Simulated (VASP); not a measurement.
# YPt3: the relaxed cell at several levels

How close do the usual functionals, with and without dispersion, come to the cell of YPt3? The levels: PBEsol, LDA, PBE, r2SCAN and PBEsol + D3(BJ). LASPH is on for some levels and off for others; the table marks which. The start is a cell from a database of measured crystal structures.

Calculated with VASP 6.6.1; PBEsol; plane waves and PAW (Pt, Y_sv), in the first sound run; inputs show where later runs differ.

## Step 1: Starting point

Before any relaxation, the start is as follows. Symmetry: Pm-3m, No. 221, cubic system. Conventional cell: a = 4.069 Å, b = 4.069 Å, c = 4.069 Å, α = 90.00°, β = 90.00°, γ = 90.00°. Nearest to Pt lie 8 Pt at 2.88 Å and 4 Y at 2.88 Å. Nearest to Y lie 12 Pt at 2.88 Å. Farther neighbours are not listed.

Coordinates:

```xyz
4
Lattice="4.0690 0.0000 0.0000 0.0000 4.0690 0.0000 0.0000 0.0000 4.0690" Properties=species:S:1:pos:R:3 pbc="T T T"
Pt    2.0345    2.0345    0.0000
Pt    2.0345    0.0000    2.0345
Pt    0.0000    2.0345    2.0345
Y     0.0000    0.0000    0.0000
```

## Step 2: Relaxation with PBEsol

The start need not lie at this functional's minimum. ISIF = 3 frees volume, shape and positions, and EDIFFG sets the threshold on forces and stress at which the search stops. PBEsol restores the gradient expansion of exchange and is tuned for the cells of solids.

The input, INCAR:

```
SYSTEM = YPt3
PREC = Accurate
ENCUT = 520
EDIFF = 1E-06
NELM = 100
ISMEAR = -1
SIGMA = 0.05
LREAL = .FALSE.
ALGO = Normal
GGA = PS
NBANDS = 26
LORBIT = 11
LWAVE = .FALSE.
LCHARG = .FALSE.
KPAR = 2
IBRION = 2
NSW = 60
ISIF = 3
EDIFFG = -0.01
```

The input, POSCAR:

```
YPt3
1.0
    4.0690000000      0.0000000000      0.0000000000
    0.0000000000      4.0690000000      0.0000000000
    0.0000000000      0.0000000000      4.0690000000
Pt Y
3 1
Direct
    0.5000000000      0.5000000000      0.0000000000
    0.5000000000      0.0000000000      0.5000000000
    0.0000000000      0.5000000000      0.5000000000
    0.0000000000      0.0000000000      0.0000000000
```

The input, KPOINTS:

```
Automatic mesh
0
Gamma
6 6 6
0 0 0
```

Potentials, in the order of the species: Pt and Y_sv (PBE family, release 64).

Command:

```console
> mpirun -np 2 vasp_std
```

What it wrote:

```text
[banner, memory and clock lines left out]
running    2 mpi-ranks, on    1 nodes
 distrk:  each k-point on    1 cores,    2 groups
 distr:  one band on    1 cores,    1 groups

 POSCAR found type information on POSCAR PtY
 POSCAR found :  2 types and       4 ions
|                                                                             |
|               ----> ADVICE to this user running VASP <----                  |
|                                                                             |
|     You enforced a specific xc type in the INCAR file but a different       |
|     [... a line on the potential file left out ...]
|     I HOPE YOU KNOW WHAT YOU ARE DOING!                                     |
|                                                                             |

 LDA part: xc-table for (Slater+PW92), standard interpolation
 POSCAR, INCAR and KPOINTS ok, starting setup
 FFT: planning ... GRIDC
 FFT: planning ... GRID_SOFT
 FFT: planning ... GRID
 WAVECAR not read
 entering main loop
       N       E                     dE             d eps       ncg     rms          rms(c)
DAV:   1     0.234914934233E+03    0.23491E+03   -0.21441E+04  1040   0.154E+03
DAV:   2    -0.227703249243E+02   -0.25769E+03   -0.25028E+03  1208   0.338E+02
DAV:   3    -0.332377257257E+02   -0.10467E+02   -0.10293E+02  1382   0.561E+01
DAV:   4    -0.334929483873E+02   -0.25522E+00   -0.25472E+00  1306   0.809E+00
DAV:   5    -0.334987618263E+02   -0.58134E-02   -0.58124E-02  1330   0.110E+00    0.533E+01
DAV:   6    -0.319602910186E+02    0.15385E+01   -0.70609E+00  1194   0.150E+01    0.225E+01
DAV:   7    -0.317520575005E+02    0.20823E+00   -0.87563E-01  1134   0.500E+00    0.129E+01
DAV:   8    -0.317220443819E+02    0.30013E-01   -0.25519E-01  1300   0.309E+00    0.224E+00
DAV:   9    -0.317169569487E+02    0.50874E-02   -0.44661E-02  1104   0.124E+00    0.160E+00
DAV:  10    -0.317164192216E+02    0.53773E-03   -0.33334E-03  1134   0.338E-01    0.120E-01
DAV:  11    -0.317164379461E+02   -0.18724E-04   -0.15494E-04  1162   0.898E-02    0.103E-01
DAV:  12    -0.317164341444E+02    0.38018E-05   -0.17576E-05  1210   0.254E-02    0.570E-03
DAV:  13    -0.317164340896E+02    0.54786E-07   -0.15733E-06   938   0.590E-03
   1 F= -.31716434E+02 E0= -.31703507E+02  d E =-.317164E+02
 curvature:   0.00 expect dE= 0.000E+00 dE for cont linesearch  0.000E+00
 trial: gam= 0.00000 g(F)=  0.000E+00 g(S)=  0.105E-01 ort = 0.000E+00 (trialstep = 0.100E+01)
 search vector abs. value=  0.105E-01
 bond charge predicted
       N       E                     dE             d eps       ncg     rms          rms(c)
DAV:   1    -0.318628063191E+02   -0.14637E+00   -0.30145E+00  1040   0.125E+01    0.438E+00
DAV:   2    -0.317288402713E+02    0.13397E+00   -0.82539E-01  1184   0.527E+00    0.141E+00
DAV:   3    -0.317125999081E+02    0.16240E-01   -0.40454E-02  1298   0.115E+00    0.516E-01
DAV:   4    -0.317098940036E+02    0.27059E-02   -0.26543E-02  1482   0.709E-01    0.685E-01
DAV:   5    -0.317104249414E+02   -0.53094E-03   -0.16713E-03  1176   0.219E-01    0.335E-01
DAV:   6    -0.317110555463E+02   -0.63060E-03   -0.13027E-03  1642   0.114E-01    0.112E-01
DAV:   7    -0.317111048546E+02   -0.49308E-04   -0.74395E-05  1136   0.459E-02    0.726E-02
DAV:   8    -0.317111419816E+02   -0.37127E-04   -0.60017E-05  1452   0.414E-02    0.157E-02
DAV:   9    -0.317111419927E+02   -0.11120E-07   -0.94834E-07   738   0.549E-03
   2 F= -.31711142E+02 E0= -.31698622E+02  d E =0.529210E-02
 trial-energy change:    0.005292  1 .order    0.005472   -0.010500    0.021444
 step:   0.3362(harm=  0.3287)  dis= 0.00000  next Energy=   -31.718206 (dE=-0.177E-02)
 bond charge predicted
       N       E                     dE             d eps       ncg     rms          rms(c)
DAV:   1    -0.317862182759E+02   -0.75076E-01   -0.13244E+00  1040   0.833E+00    0.312E+00
DAV:   2    -0.317269323703E+02    0.59286E-01   -0.37959E-01  1210   0.358E+00    0.115E+00
DAV:   3    -0.317189903584E+02    0.79420E-02   -0.20074E-02  1306   0.812E-01    0.403E-01
DAV:   4    -0.317177392116E+02    0.12511E-02   -0.15103E-02  1482   0.516E-01    0.464E-01
DAV:   5    -0.317178561491E+02   -0.11694E-03   -0.69948E-04  1186   0.139E-01    0.287E-01
DAV:   6    -0.317181926536E+02   -0.33650E-03   -0.32149E-04  1726   0.675E-02    0.600E-02
DAV:   7    -0.317182213887E+02   -0.28735E-04   -0.48838E-05  1340   0.356E-02    0.244E-02
DAV:   8    -0.317182236875E+02   -0.22988E-05   -0.89731E-06  1482   0.121E-02    0.449E-03
DAV:   9    -0.317182235841E+02    0.10339E-06   -0.38981E-07   608   0.320E-03
   3 F= -.31718224E+02 E0= -.31705439E+02  d E =-.178949E-02
 curvature:  -0.16 expect dE=-0.201E-07 dE for cont linesearch -0.201E-07
 trial: gam=-0.00340 g(F)=  0.413E-63 g(S)=  0.122E-06 ort = 0.358E-04 (trialstep = 0.867E+00)
 search vector abs. value=  0.101E-09
 reached required accuracy - stopping structural energy minimisation
```

Elapsed: 28 s, on 2 MPI ranks of AMD EPYC 9R14 (Zen 4), shared host; peak memory 0.34 GiB; 54 s of CPU time.

The logs omit lines about the potential files and the build; timing stands in the text.

From OUTCAR (step 2):

```text
ion  position               nearest neighbor table
   1  0.500  0.500  0.000-   2 2.88   3 2.88   4 2.88   2 2.88   3 2.88   2 2.88   4 2.88   2 2.88
                             3 2.88   4 2.88   3 2.88   4 2.88
   2  0.500  0.000  0.500-   1 2.88   3 2.88   4 2.88   1 2.88   4 2.88   1 2.88   3 2.88   1 2.88
                             3 2.88   4 2.88   4 2.88   3 2.88
   3  0.000  0.500  0.500-   1 2.88   2 2.88   4 2.88   1 2.88   4 2.88   2 2.88   4 2.88   4 2.88
                             1 2.88   2 2.88   1 2.88   2 2.88
   4  0.000  0.000  0.000-   1 2.88   2 2.88   3 2.88   2 2.88   3 2.88   1 2.88   3 2.88   3 2.88
                             1 2.88   2 2.88   2 2.88   1 2.88

  LATTYP: Found a simple cubic cell.
 ALAT       =     4.0690000000

 Subroutine GETGRP returns: Found 48 space group operations
 (whereof 48 operations were pure point group operations)

The static configuration has the point symmetry O_h .

 Found     20 irreducible k-points:

   k-points           NKPTS =     20   k-points in BZ     NKDIM =     20   number of bands    NBANDS=     26

   dimension x,y,z NGX =    30 NGY =   30 NGZ =   30
   dimension x,y,z NGXF=    60 NGYF=   60 NGZF=   60

   ENCUT  =  520.0 eV  38.22 Ry    6.18 a.u.   7.57  7.57  7.57*2*pi/ulx,y,z

   NELECT =      41.0000    total number of electrons

 k-points in reciprocal lattice and weights: Automatic mesh
   0.00000000  0.00000000  0.00000000       0.005
   0.16666667  0.00000000  0.00000000       0.028
   0.33333333  0.00000000  0.00000000       0.028
   0.50000000  0.00000000  0.00000000       0.014
   0.16666667  0.16666667  0.00000000       0.056
   0.33333333  0.16666667  0.00000000       0.111
   0.50000000  0.16666667  0.00000000       0.056
   0.33333333  0.33333333  0.00000000       0.056
   0.50000000  0.33333333  0.00000000       0.056
[...]
0.50000000  0.50000000  0.33333333       0.028
   0.50000000  0.50000000  0.50000000       0.005

 average (electrostatic) potential at core
       1 -64.8026       2 -64.8026       3 -64.8026       4 -30.2663

 E-fermi :   8.6133

 k-point     1 :       0.0000    0.0000    0.0000
  band No.  band energies     occupation
    ...
     13       6.0397      2.00000
     14       6.0397      2.00000
     15       7.6940      2.00000
     16       7.6940      2.00000
     17       8.5816      1.30646
     18       9.0590      0.00027
     19       9.0590      0.00027
     20       9.0590      0.00027
     21      11.5350      0.00000
     22      11.5350      0.00000
    ...

 k-point     2 :       0.1667    0.0000    0.0000
  band No.  band energies     occupation
    ...
     15       7.4499      2.00000
     16       7.7069      2.00000
     17       8.1666      1.99974
     18       8.1666      1.99974
     19       8.3049      1.99582
     20       9.0598      0.00026
     21       9.6287      0.00000
     22      11.8253      0.00000
     23      11.8253      0.00000
     24      12.6472      0.00000
    ...

 k-point     3 :       0.3333    0.0000    0.0000
  band No.  band energies     occupation
    ...
     16       6.9137      2.00000
     17       6.9137      2.00000
     18       7.3468      2.00000
     19       7.3618      2.00000
     20       7.9001      2.00000
     21       9.0614      0.00026
     22      11.3564      0.00000
     23      11.3564      0.00000
     24      12.3436      0.00000
     25      13.3450      0.00000
    ...

  Total       -0.0018389     -0.0018389     -0.0018389      0.0000000      0.0000000     -0.0000000
  in kB       -0.0440210     -0.0440210     -0.0440210      0.0000000      0.0000000     -0.0000000
  external PRESSURE =      -0.0440210 kB  Pullay stress =       0.0000000 kB

  energy-cutoff  :      520.00
  volume of cell :       66.93
      direct lattice vectors                 reciprocal lattice vectors
     4.060111172 -0.000000000 -0.000000000     0.246298675  0.000000000  0.000000000
    -0.000000000  4.060111172  0.000000000     0.000000000  0.246298675  0.000000000
    -0.000000000 -0.000000000  4.060111172     0.000000000 -0.000000000  0.246298675

 POSITION                                       TOTAL-FORCE (eV/Angst)
 -----------------------------------------------------------------------------------
      2.03006      2.03006      0.00000         0.000000      0.000000      0.000000
      2.03006     -0.00000      2.03006         0.000000     -0.000000      0.000000
     -0.00000      2.03006      2.03006        -0.000000      0.000000      0.000000
      0.00000      0.00000      0.00000         0.000000      0.000000      0.000000
 -----------------------------------------------------------------------------------
    total drift:                                0.000000      0.000000     -0.000000

  FREE ENERGIE OF THE ION-ELECTRON SYSTEM (eV)
  ---------------------------------------------------
  free  energy   TOTEN  =       -31.7182235841 eV

  energy  without entropy=      -31.6926552644  energy(sigma->0) =      -31.70543942

 reached required accuracy - stopping structural energy minimisation

 total charge
# of ion       s       p       d       f       tot
--------------------------------------------------
    1        0.683   0.520   8.095   0.000   9.298
    2        0.683   0.520   8.095   0.000   9.298
    3        0.683   0.520   8.095   0.000   9.298
    4        2.268   6.544   1.231   0.115  10.158
--------------------------------------------------
tot          4.317   8.104  25.517   0.115  38.053

[... 3 further parts left out ...]
```

This run has no spin polarisation. Its electron count is odd, so without a moment it is a metal by construction. The k-mesh is coarse for a metal. The PAW data sets were made with PBE, which is usual practice but a small mismatch for other functionals. The run keeps the 48 symmetry operations of its start, so it cannot find a distortion of lower symmetry.

Step by step:

```csv
step,energy less that of the first step (eV),largest force (eV/Å),pressure (GPa),volume (Å³)
1,0.0000,0.0000,-1.28,67.37
2,0.0053,0.0000,2.67,66.06
3,-0.0018,0.0000,0.00,66.93
```

```csv
"conventional cell, symmetrised",before,after,change
a (Å),4.069,4.060,-0.2 %
b (Å),4.069,4.060,-0.2 %
c (Å),4.069,4.060,-0.2 %
volume (Å³/atom),16.84,16.73,-0.7 %
```

Final coordinates:

```xyz
4
Lattice="4.0601 0.0000 0.0000 0.0000 4.0601 0.0000 0.0000 0.0000 4.0601" Properties=species:S:1:pos:R:3 pbc="T T T"
Pt    2.0301    2.0301    0.0000
Pt    2.0301    0.0000    2.0301
Pt    0.0000    2.0301    2.0301
Y     0.0000    0.0000    0.0000
```

Numbers from this step:

- electrons: 41
- bands: 26
- irreducible k-points: 20
- symmetry operations: 48
- free energy (TOTEN): -31.72 eV
- energy at zero smearing: -31.71 eV
- Fermi energy: 8.613 eV
- pressure: -0.004402 GPa
- metallic: yes
- SCF cycles over all ionic steps: 31

It ends with forces that vanish by symmetry and a pressure of 0.00 GPa. The volume lies -0.7 % from that of the database's start, which holds the thermal and zero-point expansion of its experiment. The conventional cell has a = 4.060 Å.

(Part 1 of 3 ends here.)

[Lines on the potential files, build, host, timing and source positions are cut from VASP's logs without a mark.]

[Logs are printed without paths, hosts, clocks, repeated set-up lines and the standing remarks that a program may print on its own settings, such as how far it seeks lower states.]

[Hosts, paths, dates, database ids (printed as entryN), source tags and the programs' standing remarks are cut or masked in the printed files.]

[A measured line is paired with the nearest computed mode of its activity, which favours agreement.]

[In band tables of VASP the shares of atoms and orbitals are scaled to a sum of 1 inside the atoms' spheres.]
